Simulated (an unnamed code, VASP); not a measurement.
# Ti9Al44O84 (glassy 29TiO2-71Al2O3 (mol %)) in two plane-wave programs

Aim: how closely do two programs agree when they are given the same cell, functional and k mesh? The cell is taken from a series of runs on this material, whose earlier steps may have relaxed, scaled, displaced or heated it; both programs get it as it stands.

Program: the unnamed code. Level of theory: plane waves, with VASP 6.6.1 beside it; RPBE. Results are calculated unless marked as measured.

**1. The structure**

The cell holds 137 atoms: 9 Ti, 44 Al and 84 O. Its edges and angles: a = 11.468 Å, b = 11.468 Å, c = 11.468 Å, α = 90.0°, β = 90.0°, γ = 90.0°. As first built, before any earlier steps moved the atoms or strained the cell (in the runner's words): 137 atoms (9 Ti, 44 Al, 84 O) placed at random at 3.12 g/cm^3, melted at 4000 K for 10 ps at fixed volume with the Morse and Coulomb pair potential with partial charges (Pedone, Malavasi, Menziani, Cormack and Segre, J. Phys. Chem. B 110, 11780 (2006)). Quenched from 4000 K to 300 K at 300 K/ps and fixed volume, held 10 ps at zero pressure.

**2. The unnamed code: single point, RPBE**

The unnamed code runs on its PAW soft_1 files.

With cell and atoms fixed, the geometry can't cause a difference; cores, projectors, grids and the points listed under the comparison can.

input.yaml

```yaml
crystal:
  lattice:
    - [11.46801, 0.0, 0.0]
    - [0.0, 11.46801, 0.0]
    - [0.0, 0.0, 11.46801]
  atoms:
    - { symbol: Ti, position: [0.44636, 0.80996, 0.40423] }
    - { symbol: Ti, position: [0.35196, 0.53261, 0.8367] }
    - { symbol: Ti, position: [0.143, 0.77369, 0.44239] }
    - { symbol: Ti, position: [0.78801, 0.45916, 0.56473] }
    - { symbol: Ti, position: [0.24947, 0.36501, 0.06092] }
    - { symbol: Ti, position: [0.83651, 0.75427, 0.54722] }
    - { symbol: Ti, position: [0.34705, 0.0984, 0.17453] }
    - { symbol: Ti, position: [0.44775, 0.50907, 0.32797] }
    - { symbol: Ti, position: [0.98311, 0.94497, 0.20459] }
    - { symbol: Al, position: [0.41451, 0.63999, 0.07069] }
    - { symbol: Al, position: [0.01426, 0.16218, 0.61508] }
    - { symbol: Al, position: [0.81618, 0.56459, 0.1851] }
    - { symbol: Al, position: [0.93485, 0.52048, 0.78503] }
    - { symbol: Al, position: [0.73841, 0.07176, 0.18183] }
    - { symbol: Al, position: [0.73417, 0.74201, 0.79584] }
    - { symbol: Al, position: [0.14277, 0.73984, 0.92897] }
    - { symbol: Al, position: [0.59961, 0.45911, 0.10892] }
    - { symbol: Al, position: [0.74244, 0.50381, 0.91774] }
    - { symbol: Al, position: [0.19813, 0.56285, 0.2265] }
    - { symbol: Al, position: [0.7387, 0.96358, 0.94877] }
    - { symbol: Al, position: [0.64476, 0.72047, 0.04262] }
    - { symbol: Al, position: [0.61014, 0.12731, 0.61409] }
    - { symbol: Al, position: [0.50971, 0.93407, 0.08453] }
    - { symbol: Al, position: [0.66985, 0.98355, 0.43059] }
    - { symbol: Al, position: [0.39646, 0.80315, 0.9039] }
    - { symbol: Al, position: [0.3561, 0.76019, 0.64492] }
    - { symbol: Al, position: [0.2312, 0.93907, 0.80889] }
    - { symbol: Al, position: [0.49494, 0.31389, 0.47898] }
    - { symbol: Al, position: [0.00164, 0.51459, 0.03935] }
    - { symbol: Al, position: [0.12615, 0.05895, 0.3815] }
[... 101 atom lines left out ...]
    - { symbol: O, position: [0.42625, 0.66048, 0.91894] }
    - { symbol: O, position: [0.02906, 0.59774, 0.69689] }
    - { symbol: O, position: [0.16991, 0.3705, 0.51624] }
    - { symbol: O, position: [0.59433, 0.77837, 0.75138] }
    - { symbol: O, position: [0.31379, 0.07164, 0.84152] }
    - { symbol: O, position: [0.33488, 0.27405, 0.15356] }
kpoints:
  mp_grid: { grid: [1, 1, 1] }
hamiltonian:
  xc: rpbe
  pseudopotentials: { kind: paw, paw: { folder: soft_1 } }
scf:
  occupations: { method: fixed }
output:
  forces: true
```

Run with:

```bash
$ dft run input.yaml --threads 4 --pin off --max-ram 8192MiB --backend cpu --events-out ev --progress --plain --runs-dir out
```

Numbers of over 12 decimals in the logs are rounded to 6 here.

Output:

```text
Engine: dft, aarch64-unknown-linux-gnu
Pseudopotentials: kind: paw
Pseudopotential: Ti, paw, valence charge 12, recommended cutoff 420 eV (normal), soft_1/Ti.paw
Pseudopotential: Al, paw, valence charge 3, recommended cutoff 420 eV (normal), soft_1/Al.paw
Pseudopotential: O, paw, valence charge 6, recommended cutoff 420 eV (normal), soft_1/O.paw
Functional definition: RPBE
  parameter kappa = 0.804
  parameter beta = 0.066725
  exchange = rpbe_x(kappa = kappa, mu = beta*pi^2/3)
  correlation = pbe_c(beta = beta)
Crystal: 137 atoms, lattice volume = 1508.218 Å³
Basis set: ecut = 420 eV, 29423 PW (Γ), exchange–correlation on 160×160×160 points (8 copies of the dense FFT grid, shifted against one another)
Bands: 509, of which v1, the nominal top of the filled ones, is band 372 counted from 1 (371 counted from 0)
Symmetry: 1 space group operations
Space group: P1 (ITA 1), of the structure as read, at distance tolerance 1.1e-4 Å
k-points: 1
Non-local potential: Ti, projectors of the file, l = 0: 3, l = 1: 2, l = 2: 3, l = 3: 1
Non-local potential: Al, projectors of the file, l = 0: 2, l = 1: 2, l = 2: 1
Non-local potential: O, projectors of the file, l = 0: 2, l = 1: 2, l = 2: 1
PAW form: soft (Blöchl's): semilocal exchange-correlation on the pseudo side does not see the compensation charge
PAW frozen core: Ti, regenerated for the run's functional, and the local potential with it (the file was generated under x = pbe(κ = 0.804, μ = 0.219515), c = pbe(β = 0.066725))
PAW frozen core: Al, regenerated for the run's functional, and the local potential with it (the file was generated under x = pbe(κ = 0.804, μ = 0.219515), c = pbe(β = 0.066725))
PAW frozen core: O, regenerated for the run's functional, and the local potential with it (the file was generated under x = pbe(κ = 0.804, μ = 0.219515), c = pbe(β = 0.066725))
PAW one-centre angular grid: Ti, 590 points (default); XC on 64 Gauss nodes
PAW one-centre angular grid: Al, 110 points (default); XC on 64 Gauss nodes
PAW one-centre angular grid: O, 110 points (default); XC on 64 Gauss nodes
Initial density: superposition of atomic densities (chi_scale 0.1, normalization cell, long waves kept (reshape's long-wave potential 0.81 eV rms))
Initial wavefunctions: pseudopotential atomic-orbital guess
Functional: x = rpbe, c = pbe(β = 0.066725)
SCF iter   1: F=—  HF=-94359.337383 eV  |F-HF|=—  |Δ(HF+E_count)|=         —  Δρ=1.23e-1  dr2=3.30e2  ethr=3.10e-3  ⟨swp⟩=4.0  Hψ=1459  notcnv=0  defer=134
preconditioner: auto → Resta (q_TF=auto, 2.425 Å⁻¹)  ε∞=4.0  [insulator: Δε(μ)=0.174 eV  Ē_g=14.229 eV  n_scr=364 (ndim 8)  ℏωp=24.8 eV  f_vac=0.011  ε∞_Penn≈4.0]
SCF iter   2: F=—  HF=-94299.761929 eV  |F-HF|=—  |Δ(HF+E_count)|=    5.96e1  Δρ=5.87e-2  dr2=5.28e1  ethr=3.10e-3  ⟨swp⟩=3.0  Hψ=910  notcnv=0  defer=132
SCF iter   3: F=—  HF=-94289.983361 eV  |F-HF|=—  |Δ(HF+E_count)|=    9.78e0  Δρ=3.22e-2  dr2=1.21e1  ethr=3.10e-3  ⟨swp⟩=2.0  Hψ=870  notcnv=0  defer=111
automatic band count: iteration 3 solves 488 bands in place of 509: the levels show a gap, and the empty bands left out lie too high to hold charge; the band table lists the bands solved (type scf.n_extra_bands for more)
SCF iter   4: F=—  HF=-94289.507049 eV  |F-HF|=—  |Δ(HF+E_count)|=   4.76e-1  Δρ=1.70e-2  dr2=4.70e0  ethr=1.62e-3  ⟨swp⟩=3.0  Hψ=787  notcnv=0  defer=110
SCF iter   5: F=—  HF=-94289.412812 eV  |F-HF|=—  |Δ(HF+E_count)|=   9.42e-2  Δρ=7.17e-3  dr2=7.89e-1  ethr=6.32e-4  ⟨swp⟩=3.0  Hψ=750  notcnv=0  defer=113
SCF iter   6: F=—  HF=-94289.528397 eV  |F-HF|=—  |Δ(HF+E_count)|=   1.16e-1  Δρ=2.38e-3  dr2=9.49e-2  ethr=1.06e-4  ⟨swp⟩=2.0  Hψ=778  notcnv=0  defer=114
SCF iter   7: F=—  HF=-94289.604927 eV  |F-HF|=—  |Δ(HF+E_count)|=   7.65e-2  Δρ=1.50e-3  dr2=3.80e-2  ethr=1.28e-5  ⟨swp⟩=4.0  Hψ=736  notcnv=0  defer=114
SCF iter   8: F=—  HF=-94289.633667 eV  |F-HF|=—  |Δ(HF+E_count)|=   2.87e-2  Δρ=7.25e-4  dr2=9.51e-3  ethr=5.10e-6  ⟨swp⟩=4.0  Hψ=752  notcnv=0  defer=114
SCF iter   9: F=—  HF=-94289.640184 eV  |F-HF|=—  |Δ(HF+E_count)|=   6.52e-3  Δρ=3.05e-4  dr2=1.62e-3  ethr=1.28e-6  ⟨swp⟩=4.0  Hψ=752  notcnv=0  defer=114
SCF iter  10: F=—  HF=-94289.641634 eV  |F-HF|=—  |Δ(HF+E_count)|=   1.45e-3  Δρ=1.65e-4  dr2=4.49e-4  ethr=2.18e-7  ⟨swp⟩=3.0  Hψ=662  notcnv=0  defer=114
SCF iter  11: F=—  HF=-94289.641971 eV  |F-HF|=—  |Δ(HF+E_count)|=   3.37e-4  Δρ=6.90e-5  dr2=7.74e-5  ethr=6.03e-8  ⟨swp⟩=2.0  Hψ=722  notcnv=0  defer=114
SCF iter  12: F=—  HF=-94289.642010 eV  |F-HF|=—  |Δ(HF+E_count)|=   3.88e-5  Δρ=4.22e-5  dr2=2.83e-5  ethr=1.04e-8  ⟨swp⟩=2.0  Hψ=853  notcnv=0  defer=110
SCF iter  13: F=—  HF=-94289.642020 eV  |F-HF|=—  |Δ(HF+E_count)|=   9.89e-6  Δρ=1.65e-5  dr2=3.97e-6  ethr=3.81e-9  ⟨swp⟩=2.0  Hψ=721  notcnv=0  defer=110
SCF iter  14: F=—  HF=-94289.642025 eV  |F-HF|=—  |Δ(HF+E_count)|=   4.92e-6  Δρ=1.22e-5  dr2=2.41e-6  ethr=5.33e-10  ⟨swp⟩=2.0  Hψ=748  notcnv=0  defer=110
SCF iter  15: F=—  HF=-94289.642025 eV  |F-HF|=—  |Δ(HF+E_count)|=   4.71e-7  Δρ=5.19e-6  dr2=3.89e-7  ethr=3.23e-10  ⟨swp⟩=2.0  Hψ=735  notcnv=0  defer=110
SCF iter  16: F=-94289.642025 eV  HF=-94289.642025 eV  |F-HF|=3.78e-8  |Δ(HF+E_count)|=   1.40e-7  Δρ=2.32e-6  dr2=7.80e-8  ethr=1.34e-11  ⟨swp⟩=4.0  Hψ=1418  notcnv=0
SCF 1 converged in 16 iterations: F = -94289.642025 eV  dr2 = 7.80e-8
  greatest PAW one-centre occupation: 0.999 electrons in one spin orbital (limit 2), on the Ti atom at site 6 (counted from 0), in its partial waves of l = 1
SCF converged after 16 iterations
Free energy (F): -94289.642025 eV
Harris-Foulkes:  -94289.642025 eV  (|F-HF|=3.78e-8)
Internal energy: -94289.642025 eV  (E = F + TS)
E sigma→0 (E₀):  -94289.642025 eV
Fermi energy:    6.180741 eV
--- Per-component energies (eV) ---
  E_band       = -2977.342928
  E_kinetic    = 18138.625318
  E_local      = -49207.247306  (includes V_loc(G=0)·N_el)
  E_nonlocal   = 5279.964235
  E_hartree    = 19302.702724
  E_xc         = -8876.234516
  E_vxc        = -10434.854121  (∫ρ·V_xc dr)
  E_paw        = -44033.971207  (= ΣΔE_a)
  E_vpaw       = -5359.291891  (= ΣTr[D̂ρ^β])
  E_aug_tail   = 0.064928  (compensation charges beyond the density's cutoff)
  E_ewald      = -34890.560567
  E_core_change = -2.985635  (= ΣΔE_core)
  E_smearing   = -0.000000  (= −TS)
  E_closure    = -0.000000  (closes the sum)
  Σ components = -94289.642025   (vs F -94289.642025, Δ=0.00e0)
--- Forces (eV/Å), atoms counted from 1 ---
  atom   1  Ti    -1.64139359    -0.65983758    -0.10544884
  atom   2  Ti    -2.79569003     1.07099154    -1.26941035
  atom   3  Ti     0.56781064     0.16821452    -0.79122473
  atom   4  Ti     0.51763393    -1.14751101    -1.62069005
  atom   5  Ti     0.70406969    -1.24117327    -0.48029110
  atom   6  Ti     0.39072524    -0.12572465    -0.65201151
  atom   7  Ti    -5.41347958    -0.21116773    -2.17050377
  atom   8  Ti     0.19584151     0.71289899     1.36422906
  atom   9  Ti    -0.12740244    -1.32301168     0.35114811
  atom  10  Al    -1.05003697    -0.93439345     1.57378640
  atom  11  Al     0.10419769    -0.73018462     0.49570350
  atom  12  Al     0.07361428     0.19469588    -0.72740533
  atom  13  Al     1.41317737     1.69883727    -2.23654801
  atom  14  Al     0.47857380    -1.14387095     0.14243909
  atom  15  Al     0.30830781    -0.17937418     0.28178572
  atom  16  Al    -1.15046871    -0.48158252    -1.86154334
  atom  17  Al    -0.09631410     1.77479298     0.02585768
  atom  18  Al     0.87108852     1.07642708     0.55372251
  atom  19  Al    -1.68458822     0.09232860     0.52807489
  atom  20  Al    -0.06464316    -0.73161372     3.35069798
  atom  21  Al     0.73201599    -1.20562018     0.30510008
  atom  22  Al    -1.16443896     2.26112117    -0.24618518
  atom  23  Al     0.85339981     1.17586081    -1.94724101
  atom  24  Al     0.36794995    -0.38374083     0.70324145
[...]
atom 130  O      2.25117172     0.54314771    -1.14463908
  atom 131  O     -0.44670380     1.58682141     1.07808647
  atom 132  O      0.37933018    -1.39689736    -0.24760466
  atom 133  O     -2.70758268    -0.36198245     0.01644170
  atom 134  O     -0.37321627     0.02684387    -0.15021690
  atom 135  O     -0.47961329    -0.85395556    -0.86020035
  atom 136  O      0.81107060    -0.89898533     0.18044960
  atom 137  O      0.31222864     0.79221960     0.11314126
  max |Σ_I F_I| component: 8.67e-5 eV/Å
```

Run time: 35 s. Hardware: 4 threads of Arm Neoverse V1, shared host; peak memory 2.1 GiB.

Reading the cycles: dr2 is the Hartree energy of the density residual (eV), the measure of convergence; HF is the Harris–Foulkes estimate of the energy, which meets the free energy F at convergence.

**3. VASP: single point, RPBE**

The same cell, functional and mesh now go to VASP, with its own data sets.

Lines of VASP's logs that name or quote its potential files are left out.

INCAR

```
SYSTEM = Ti9Al44O84
PREC = Accurate
ENCUT = 520
EDIFF = 1E-06
NELM = 120
ISMEAR = 0
SIGMA = 0.01
LREAL = Auto
ALGO = Normal
GGA = RP
NBANDS = 467
LASPH = .TRUE.
LORBIT = 11
LWAVE = .FALSE.
LCHARG = .FALSE.
ISIF = 2
GGA_COMPAT = .FALSE.
EFERMI = MIDGAP
```

POSCAR

```
Ti9Al44O84
1.0
   11.4680100000      0.0000000000      0.0000000000
    0.0000000000     11.4680100000      0.0000000000
    0.0000000000      0.0000000000     11.4680100000
Ti Al O
9 44 84
Direct
    0.4463600000      0.8099600000      0.4042300000
    0.3519600000      0.5326100000      0.8367000000
    0.1430000000      0.7736900000      0.4423900000
    0.7880100000      0.4591600000      0.5647300000
    0.2494700000      0.3650100000      0.0609200000
    0.8365100000      0.7542700000      0.5472200000
    0.3470500000      0.0984000000      0.1745300000
    0.4477500000      0.5090700000      0.3279700000
    0.9831100000      0.9449700000      0.2045900000
    0.4145100000      0.6399900000      0.0706900000
    0.0142600000      0.1621800000      0.6150800000
    0.8161800000      0.5645900000      0.1851000000
    0.9348500000      0.5204800000      0.7850300000
    0.7384100000      0.0717600000      0.1818300000
    0.7341700000      0.7420100000      0.7958400000
    0.1427700000      0.7398400000      0.9289700000
    0.5996100000      0.4591100000      0.1089200000
    0.7424400000      0.5038100000      0.9177400000
    0.1981300000      0.5628500000      0.2265000000
    0.7387000000      0.9635800000      0.9487700000
    0.6447600000      0.7204700000      0.0426200000
    0.6101400000      0.1273100000      0.6140900000
    0.5097100000      0.9340700000      0.0845300000
    0.6698500000      0.9835500000      0.4305900000
    0.3964600000      0.8031500000      0.9039000000
    0.3561000000      0.7601900000      0.6449200000
    0.2312000000      0.9390700000      0.8088900000
    0.4949400000      0.3138900000      0.4789800000
    0.0016400000      0.5145900000      0.0393500000
    0.1261500000      0.0589500000      0.3815000000
[... 101 atom lines left out ...]
    0.4262500000      0.6604800000      0.9189400000
    0.0290600000      0.5977400000      0.6968900000
    0.1699100000      0.3705000000      0.5162400000
    0.5943300000      0.7783700000      0.7513800000
    0.3137900000      0.0716400000      0.8415200000
    0.3348800000      0.2740500000      0.1535600000
```

KPOINTS

```
Automatic mesh
0
Gamma
1 1 1
0 0 0
```

Potentials, in the order of the species: Ti_sv, Al and O (PBE family, release 64).

Run with:

```bash
$ export OMP_NUM_THREADS=3
$ mpirun -np 1 vasp_gam
```

Output:

```text
[banner, memory and clock lines left out]
running    1 mpi-ranks, on    1 nodes
[...]
Offloading initialized ...    1 GPUs detected
[...]
|                                                                             |
|               ----> ADVICE to this user running VASP <----                  |
|                                                                             |
|     You enforced a specific xc type in the INCAR file but a different       |
|     [... a line on the potential file left out ...]
|     I HOPE YOU KNOW WHAT YOU ARE DOING!                                     |
|                                                                             |

 LDA part: xc-table for (Slater+PW92), standard interpolation
 POSCAR, INCAR and KPOINTS ok, starting setup
[...]
entering main loop
       N       E                     dE             d eps       ncg     rms          rms(c)
DAV:   1     0.936304313454E+04    0.93630E+04   -0.42564E+05   942   0.169E+03
DAV:   2     0.196857025893E+03   -0.91662E+04   -0.86797E+04  1102   0.458E+02
DAV:   3    -0.108634437507E+04   -0.12832E+04   -0.12623E+04  1065   0.187E+02
DAV:   4    -0.117111314383E+04   -0.84769E+02   -0.84416E+02  1308   0.487E+01
[...]
DAV:  18    -0.979244331220E+03   -0.29016E-04   -0.51733E-05  1044   0.180E-02    0.103E-02
DAV:  19    -0.979244337426E+03   -0.62057E-05   -0.20179E-05  1132   0.116E-02    0.719E-03
DAV:  20    -0.979244338100E+03   -0.67334E-06   -0.62030E-06  1012   0.544E-03
   1 F= -.97924434E+03 E0= -.97924434E+03  d E =0.000000E+00
```

From OUTCAR (step 3):

```text
  Total      176.1832371    131.5130709    149.9301949      6.9006663     -7.5727172      7.7609068
  in kB      187.1591132    139.7060817    159.2705571      7.3305645     -8.0444829      8.2443963
  external PRESSURE =     162.0452507 kB  Pullay stress =       0.0000000 kB

  FREE ENERGIE OF THE ION-ELECTRON SYSTEM (eV)
  ---------------------------------------------------
  free  energy   TOTEN  =      -979.2443380995 eV

  energy  without entropy=     -979.2443380995  energy(sigma->0) =     -979.24433810

[... 3 further parts left out ...]
[key lines of the parts left out:]
E-fermi :   5.6173
```

This run has no spin polarisation, so a moment on Ti, if there is one, isn't seen. The PAW data sets were made with PBE, which is usual practice but a small mismatch for other functionals.

**4. Side by side**

Known differences besides the potentials themselves: fixed occupations in the unnamed code, narrow Gaussian smearing in VASP; the cutoff is 420 eV in the unnamed code and 520 eV in VASP (PREC = Accurate, projectors in real space); the unnamed code makes its cores anew for this functional, VASP keeps those of its PBE data sets. Total energies have different zeros and are not compared.

Compared:

```csv
quantity,unnamed code,VASP,difference
gap on the k mesh (eV),2.420,2.384,+0.035
```

Forces on 10 of the 137 atoms, those with the largest forces and the largest differences (eV/Å; atoms numbered as in POSCAR):

```csv
atom,"unnamed code x, y, z","VASP x, y, z"
Ti2,"-2.796, 1.071, -1.269","-2.819, 1.105, -1.289"
Ti7,"-5.413, -0.211, -2.171","-5.433, -0.208, -2.204"
Al13,"1.413, 1.699, -2.237","1.404, 1.698, -2.255"
Al20,"-0.065, -0.732, 3.351","-0.046, -0.741, 3.319"
Al40,"-1.204, 2.716, -1.823","-1.208, 2.716, -1.822"
O69,"-1.021, -0.487, 0.610","-1.052, -0.533, 0.520"
O72,"-2.926, 2.405, 1.382","-2.908, 2.421, 1.371"
O89,"2.795, -0.371, 3.191","2.836, -0.334, 3.227"
O90,"-0.029, -0.380, -0.410","0.069, -0.414, -0.427"
O119,"1.562, -2.243, -0.013","1.637, -2.304, -0.048"
```

The forces differ by 24 meV/Å r.m.s., which is 2.1 % of the r.m.s. force of 1.110 eV/Å (both taken over all components). A gap on the mesh is an upper bound, since the band edges may lie between its points.

**5. Outcome**

| Property | Result |
| --- | --- |
| r.m.s. force difference (single point, RPBE) | 2.1 % of the r.m.s. force |

In words: The r.m.s. force difference is 2.1 % of the r.m.s. force (single point, RPBE), within the 3 % picked in this series as the mark of a large difference. Such differences can come from data sets, numerical settings and the points named under the comparisons, not from the functional's error against experiment.

[Lines on the potential files, build, host, timing and source positions are cut from VASP's logs without a mark.]

[Logs are printed without paths, hosts, clocks, repeated set-up lines and the standing remarks that a program may print on its own settings, such as how far it seeks lower states.]

[Hosts, paths, dates, database ids (printed as entryN), source tags and the programs' standing remarks are cut or masked in the printed files.]

[VASP runs that did not converge can be left out without a line of their own.]
